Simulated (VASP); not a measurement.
# Lu3AlN in VASP: further runs

Runs on Lu3AlN. Level: PBEsol. Tasks: single point.

Everything below comes from runs of VASP 6.6.1. Logs are shortened: lines on timing, memory, paths and dates and some standing lists are left out, and cuts for length are marked.

### Step 1. The cell of the first run

It takes space group Pm-3m (No. 221, cubic). The conventional cell has a = 4.603 Å, b = 4.603 Å, c = 4.603 Å, α = 90.00°, β = 90.00°, γ = 90.00°. Within 3.0 Å of Lu (site symmetry 4/mmm) lie 2 N at 2.30 Å. Al (site symmetry m-3m) has 12 Lu at 3.25 Å and 8 N at 3.99 Å within 4.3 Å. N (site symmetry m-3m) has 6 Lu at 2.30 Å within 3.0 Å.

### Step 2. Single point, PBEsol

INCAR

```
ALGO = Normal ; EDIFF = 1E-7
ENCUT = 520 ; GGA = PS
ISIF = 2 ; ISMEAR = -1
LASPH = T ; LCHARG = T
LELF = T ; LREAL = F
LVHAR = T ; LWAVE = F
NBANDS = 50 ; NELM = 100
PREC = Accurate ; SIGMA = 0.05
```

KPOINTS

```
k-points
0
Gamma
  8 8 8
```

POSCAR

```
Lu3AlN
1.0
    4.6031400000      0.0000000000      0.0000000000
    0.0000000000      4.6031400000      0.0000000000
    0.0000000000      0.0000000000      4.6031400000
Lu Al N
3 1 1
Direct
    0.5000000000      0.5000000000      0.0000000000
    0.5000000000      0.0000000000      0.5000000000
    0.0000000000      0.5000000000      0.5000000000
    0.0000000000      0.0000000000      0.0000000000
    0.5000000000      0.5000000000      0.5000000000
```

Potentials or basis: VASP PAW PBE potentials, release 64 (Lu, Al, N).

The run is started by

```sh
$ cat potpaw_PBE.64/Lu/POTCAR potpaw_PBE.64/Al/POTCAR potpaw_PBE.64/N/POTCAR > POTCAR
$ mpirun -np 1 vasp_std > vasp.out
```

OUTCAR:

```text
EDIFF = 1E-7
   ENCUT = 520
   GGA = PS
   ISIF = 2
   ISMEAR = -1
   LASPH = T
   LREAL = F
   NELM = 100
   PREC = Accurate

 ion  position               nearest neighbor table
   1  0.500  0.500  0.000-   5 2.30   5 2.30   4 3.25   2 3.25   2 3.25   3 3.25   3 3.25   2 3.25
                             4 3.25   2 3.25   3 3.25   4 3.25   3 3.25   4 3.25
   2  0.500  0.000  0.500-   5 2.30   5 2.30   4 3.25   1 3.25   1 3.25   4 3.25   1 3.25   3 3.25
                             3 3.25   1 3.25   3 3.25   4 3.25   4 3.25   3 3.25
   3  0.000  0.500  0.500-   5 2.30   5 2.30   4 3.25   1 3.25   1 3.25   4 3.25   2 3.25   4 3.25
                             4 3.25   1 3.25   2 3.25   2 3.25   1 3.25   2 3.25
   4  0.000  0.000  0.000-   1 3.25   2 3.25   3 3.25   2 3.25   3 3.25   1 3.25   3 3.25   3 3.25
                             1 3.25   2 3.25   2 3.25   1 3.25
   5  0.500  0.500  0.500-   1 2.30   2 2.30   3 2.30   1 2.30   2 2.30   3 2.30

  LATTYP: Found a simple cubic cell.
 ALAT       =     4.6031400000

  Lattice vectors:

 A1 = (   4.6031400000,   0.0000000000,   0.0000000000)
 A2 = (   0.0000000000,   4.6031400000,   0.0000000000)
 A3 = (   0.0000000000,   0.0000000000,   4.6031400000)

Analysis of symmetry for initial positions (statically):
=====================================================================
 Subroutine PRICEL returns:
 Original cell was already a primitive cell.

 Routine SETGRP: Setting up the symmetry group for a
 simple cubic supercell.

 Subroutine GETGRP returns: Found 48 space group operations
 (whereof 48 operations were pure point group operations)
 out of a pool of 48 trial point group operations.

The static configuration has the point symmetry O_h .

Analysis of symmetry for dynamics (positions and initial velocities):
=====================================================================
 Subroutine PRICEL returns:
 Original cell was already a primitive cell.

 Routine SETGRP: Setting up the symmetry group for a
 simple cubic supercell.

 Subroutine GETGRP returns: Found 48 space group operations
 (whereof 48 operations were pure point group operations)
 out of a pool of 48 trial point group operations.

The dynamic configuration has the point symmetry O_h .

 Subroutine INISYM returns: Found 48 space group operations
 (whereof 48 operations are pure point group operations),
 and found     1 'primitive' translations

----------------------------------------------------------------------------------------
[... 101 lines left out ...]
   EDIFFG = 0.1E-05   stopping-criterion for IOM
   NSW    =      0    number of steps for IOM
   IBRION =     -1    ionic relax: 0-MD 1-quasi-New 2-CG
   NFREE  =      0    steps in history (QN), initial steepest desc. (CG)
   ISIF   =      2    stress and relaxation
   ISYM   =      2    0-nonsym 1-usesym 2-fastsym
   POTIM  = 0.5000    time-step for ionic-motion
   TEBEG  =    0.0;   TEEND  =   0.0 temperature during run
   PSTRESS=    0.0 pullay stress
   NELECT =      83.0000    total number of electrons
   NUPDOWN=      -1.0000    fix difference up-down
   EMIN   =  10.00;   EMAX   =-10.00  energy-range for DOS
   EFERMI =   0.00;   METHOD = LEGACY
   ISMEAR =    -1;   SIGMA  =   0.05  broadening in eV -4-tet -1-fermi 0-gaus
   EFERMI_NEDOS =   21; number of points for ismear=-14 and -15
   IALGO  =     38    algorithm
   IMIX   =      4    mixing-type and parameters
     AMIX     =   0.40;   BMIX     =  1.00
     AMIX_MAG =   1.60;   BMIX_MAG =  1.00
  volume/ion in A,a.u.               =      19.51       131.64
  Fermi-wavevector in a.u.,A,eV,Ry     =   1.551363  2.931650 32.745498  2.406726
  Thomas-Fermi vector in A             =   2.655893
   LORBIT       =      0    0 simple, 1 ext, 2 COOP (PROOUT), +10 PAW based schemes
   GGA     = PS    functional components
   LHFCALC =     F    Hartree Fock is set to
   AEXX    =    0.0000 exact exchange contribution
   IVDW    =     0    specifies the selected vdW correction
   LEPSILON=     F    determine dielectric tensor
   LRPA    =     F    only Hartree local field effects (RPA)
 non-spin polarized calculation
  energy-cutoff  :      520.00
  volume of cell :       97.54
 maximum number of plane-waves:      2666
 NGX is ok and might be reduce to    36
   NGX = 17   NGY = 17   NGZ = 17

 number of electron      83.0000032 magnetization

 Free energy of the ion-electron system (eV)
  ---------------------------------------------------
  ext. energy  EPLUGINS =         0.00000000
  ---------------------------------------------------
  free energy    TOTEN  =       -32.48664198 eV

  energy without entropy =      -32.46974983  energy(sigma->0) =      -32.47819590

 E-fermi :   3.9603     XC(G=0): -11.3976

 val. band max:        3.9380952116   @ k =   0.2500   0.2500   0.1250
 cond. band min:       3.9940305493   @ k =   0.5000   0.1250   0.0000
 fundamental gap:      0.0559353377
 Fermi energy:         3.9602712772

 k-point     1 :       0.0000    0.0000    0.0000
  band No.  band energies     occupation
      1     -52.1198      2.00000
      2     -52.0499      2.00000
      3     -52.0499      2.00000
      4     -23.1566      2.00000
      5     -23.1566      2.00000
      6     -23.1566      2.00000
[... 1261 lines left out ...]
     49       7.7884      0.00000
     50       8.6250      0.00000

 [... further k-points ...]

------------------------ aborting loop because EDIFF is reached ----------------------------------------

  FORCE on cell =-STRESS in cart. coord.  units (eV):
  Direction    XX          YY          ZZ          XY          YZ          ZX
  --------------------------------------------------------------------------------------
  -------------------------------------------------------------------------------------
  Total       -0.8024558     -0.8024558     -0.8024558     -0.0000000      0.0000000      0.0000000
  in kB      -13.1816315    -13.1816315    -13.1816315     -0.0000000      0.0000000      0.0000000
  external PRESSURE =     -13.1816315 kB  Pullay stress =       0.0000000 kB

 VOLUME and BASIS-vectors are now :
 -----------------------------------------------------------------------------
  energy-cutoff  :      520.00
  volume of cell :       97.54
      direct lattice vectors                 reciprocal lattice vectors
     4.603140000  0.000000000  0.000000000     0.217243012  0.000000000  0.000000000
     0.000000000  4.603140000  0.000000000     0.000000000  0.217243012  0.000000000
     0.000000000  0.000000000  4.603140000     0.000000000  0.000000000  0.217243012

 POSITION                                       TOTAL-FORCE (eV/Angst)
 -----------------------------------------------------------------------------------
      2.30157      2.30157      0.00000         0.000000      0.000000      0.000000
      2.30157      0.00000      2.30157         0.000000      0.000000      0.000000
      0.00000      2.30157      2.30157         0.000000      0.000000      0.000000
      0.00000      0.00000      0.00000         0.000000      0.000000      0.000000
      2.30157      2.30157      2.30157         0.000000      0.000000      0.000000
 -----------------------------------------------------------------------------------
    total drift:                                0.000000      0.000000      0.000000

  FREE ENERGIE OF THE ION-ELECTRON SYSTEM (eV)
  ---------------------------------------------------
  free  energy   TOTEN  =       -32.4866419773 eV

  energy  without entropy=      -32.4697498300  energy(sigma->0) =      -32.47819590
```

OSZICAR:

```text
N       E                     dE             d eps       ncg     rms          rms(c)
DAV:   1     0.729667462068E+03    0.72967E+03   -0.28099E+04  5180   0.521E+03
DAV:   2     0.857574204958E+02   -0.64391E+03   -0.60892E+03  4452   0.886E+02
DAV:   3    -0.197582744703E+02   -0.10552E+03   -0.10258E+03  3864   0.209E+02
DAV:   4    -0.346518609137E+02   -0.14894E+02   -0.14662E+02  5524   0.643E+01
DAV:   5    -0.359034941014E+02   -0.12516E+01   -0.12479E+01  5864   0.152E+01    0.130E+01
DAV:   6    -0.323648500568E+02    0.35386E+01   -0.16405E+01  5938   0.377E+01    0.588E+00
DAV:   7    -0.325576568720E+02   -0.19281E+00   -0.38343E+00  4900   0.965E+00    0.343E+00
DAV:   8    -0.325344359442E+02    0.23221E-01   -0.11114E+00  5964   0.762E+00    0.143E+00
DAV:   9    -0.324818366286E+02    0.52599E-01   -0.37387E-01  5606   0.660E+00    0.368E-01
DAV:  10    -0.324860512157E+02   -0.42146E-02   -0.68150E-02  4906   0.192E+00    0.231E-01
DAV:  11    -0.324866115661E+02   -0.56035E-03   -0.10430E-02  5424   0.431E-01    0.605E-02
DAV:  12    -0.324866478084E+02   -0.36242E-04   -0.11190E-03  4522   0.233E-01    0.289E-02
DAV:  13    -0.324866454027E+02    0.24057E-05   -0.97282E-05  5424   0.881E-02    0.178E-02
DAV:  14    -0.324866429577E+02    0.24450E-05   -0.20817E-05  4536   0.296E-02    0.941E-03
DAV:  15    -0.324866425664E+02    0.39124E-06   -0.17274E-05  5462   0.310E-02    0.442E-03
DAV:  16    -0.324866422044E+02    0.36199E-06   -0.30239E-06  4798   0.118E-02    0.255E-03
DAV:  17    -0.324866420514E+02    0.15302E-06   -0.42759E-07  3388   0.394E-03    0.101E-03
DAV:  18    -0.324866419773E+02    0.74146E-07   -0.67331E-08  2422   0.319E-03
   1 F= -.32486642E+02 E0= -.32478196E+02  d E =-.168921E-01
```

stdout:

```text
POSCAR found type information on POSCAR LuAlN
 POSCAR found :  3 types and       5 ions
 scaLAPACK will be used
 -----------------------------------------------------------------------------
|                                                                             |
|                                                                             |
|     You enforced a specific xc type in the INCAR file but a different       |
|     I HOPE YOU KNOW WHAT YOU ARE DOING!                                     |
|                                                                             |
 -----------------------------------------------------------------------------

 LDA part: xc-table for (Slater+PW92), standard interpolation
 POSCAR, INCAR and KPOINTS ok, starting setup
 FFT: planning ... GRIDC
 FFT: planning ... GRID_SOFT
 FFT: planning ... GRID
 WAVECAR not read
 entering main loop
```

It took 4.1 min on 1 thread of Oxide Virtual Turin-like, shared host; peak memory 0.25 GiB.

What came out:

* Free energy: -32.4866 eV
* Pressure: -1.3 GPa
* Band gap on the k mesh: zero (an odd number of electrons rules out a gap without spin polarisation)

Levels at points of the mesh, in eV from the Fermi level:
| k point | band 37 | band 38 | band 39 | band 40 | band 41 | band 42 | band 43 | band 44 | band 45 | band 46 |
| --- | --- | --- | --- | --- | --- | --- | --- | --- | --- | --- |
| (0.00, 0.00, 0.00) | -2.51 | -2.51 | -1.55 | -1.55 | -0.80 | -0.80 | -0.80 | 1.17 | 1.17 | 1.17 |
| (0.50, 0.00, 0.00) | -3.93 | -2.99 | -2.99 | -1.05 | -1.05 | -0.16 | 0.19 | 1.87 | 2.05 | 3.20 |
| (0.50, 0.50, 0.00) | -4.58 | -3.49 | -2.32 | -2.32 | -1.26 | 0.59 | 1.29 | 1.29 | 1.62 | 1.62 |
| (0.50, 0.50, 0.50) | -4.74 | -4.73 | -1.04 | -1.04 | -1.04 | 0.19 | 0.19 | 0.19 | 2.00 | 2.00 |

Caveat: the PAW data sets were made with another functional, which shifts forces and pressure a little; spin-orbit coupling is left out, which moves the levels of the heavy elements.

(Continued in part 2 of 2.)

The gap in the log of VASP goes by the Fermi energy; the results here count the filled bands.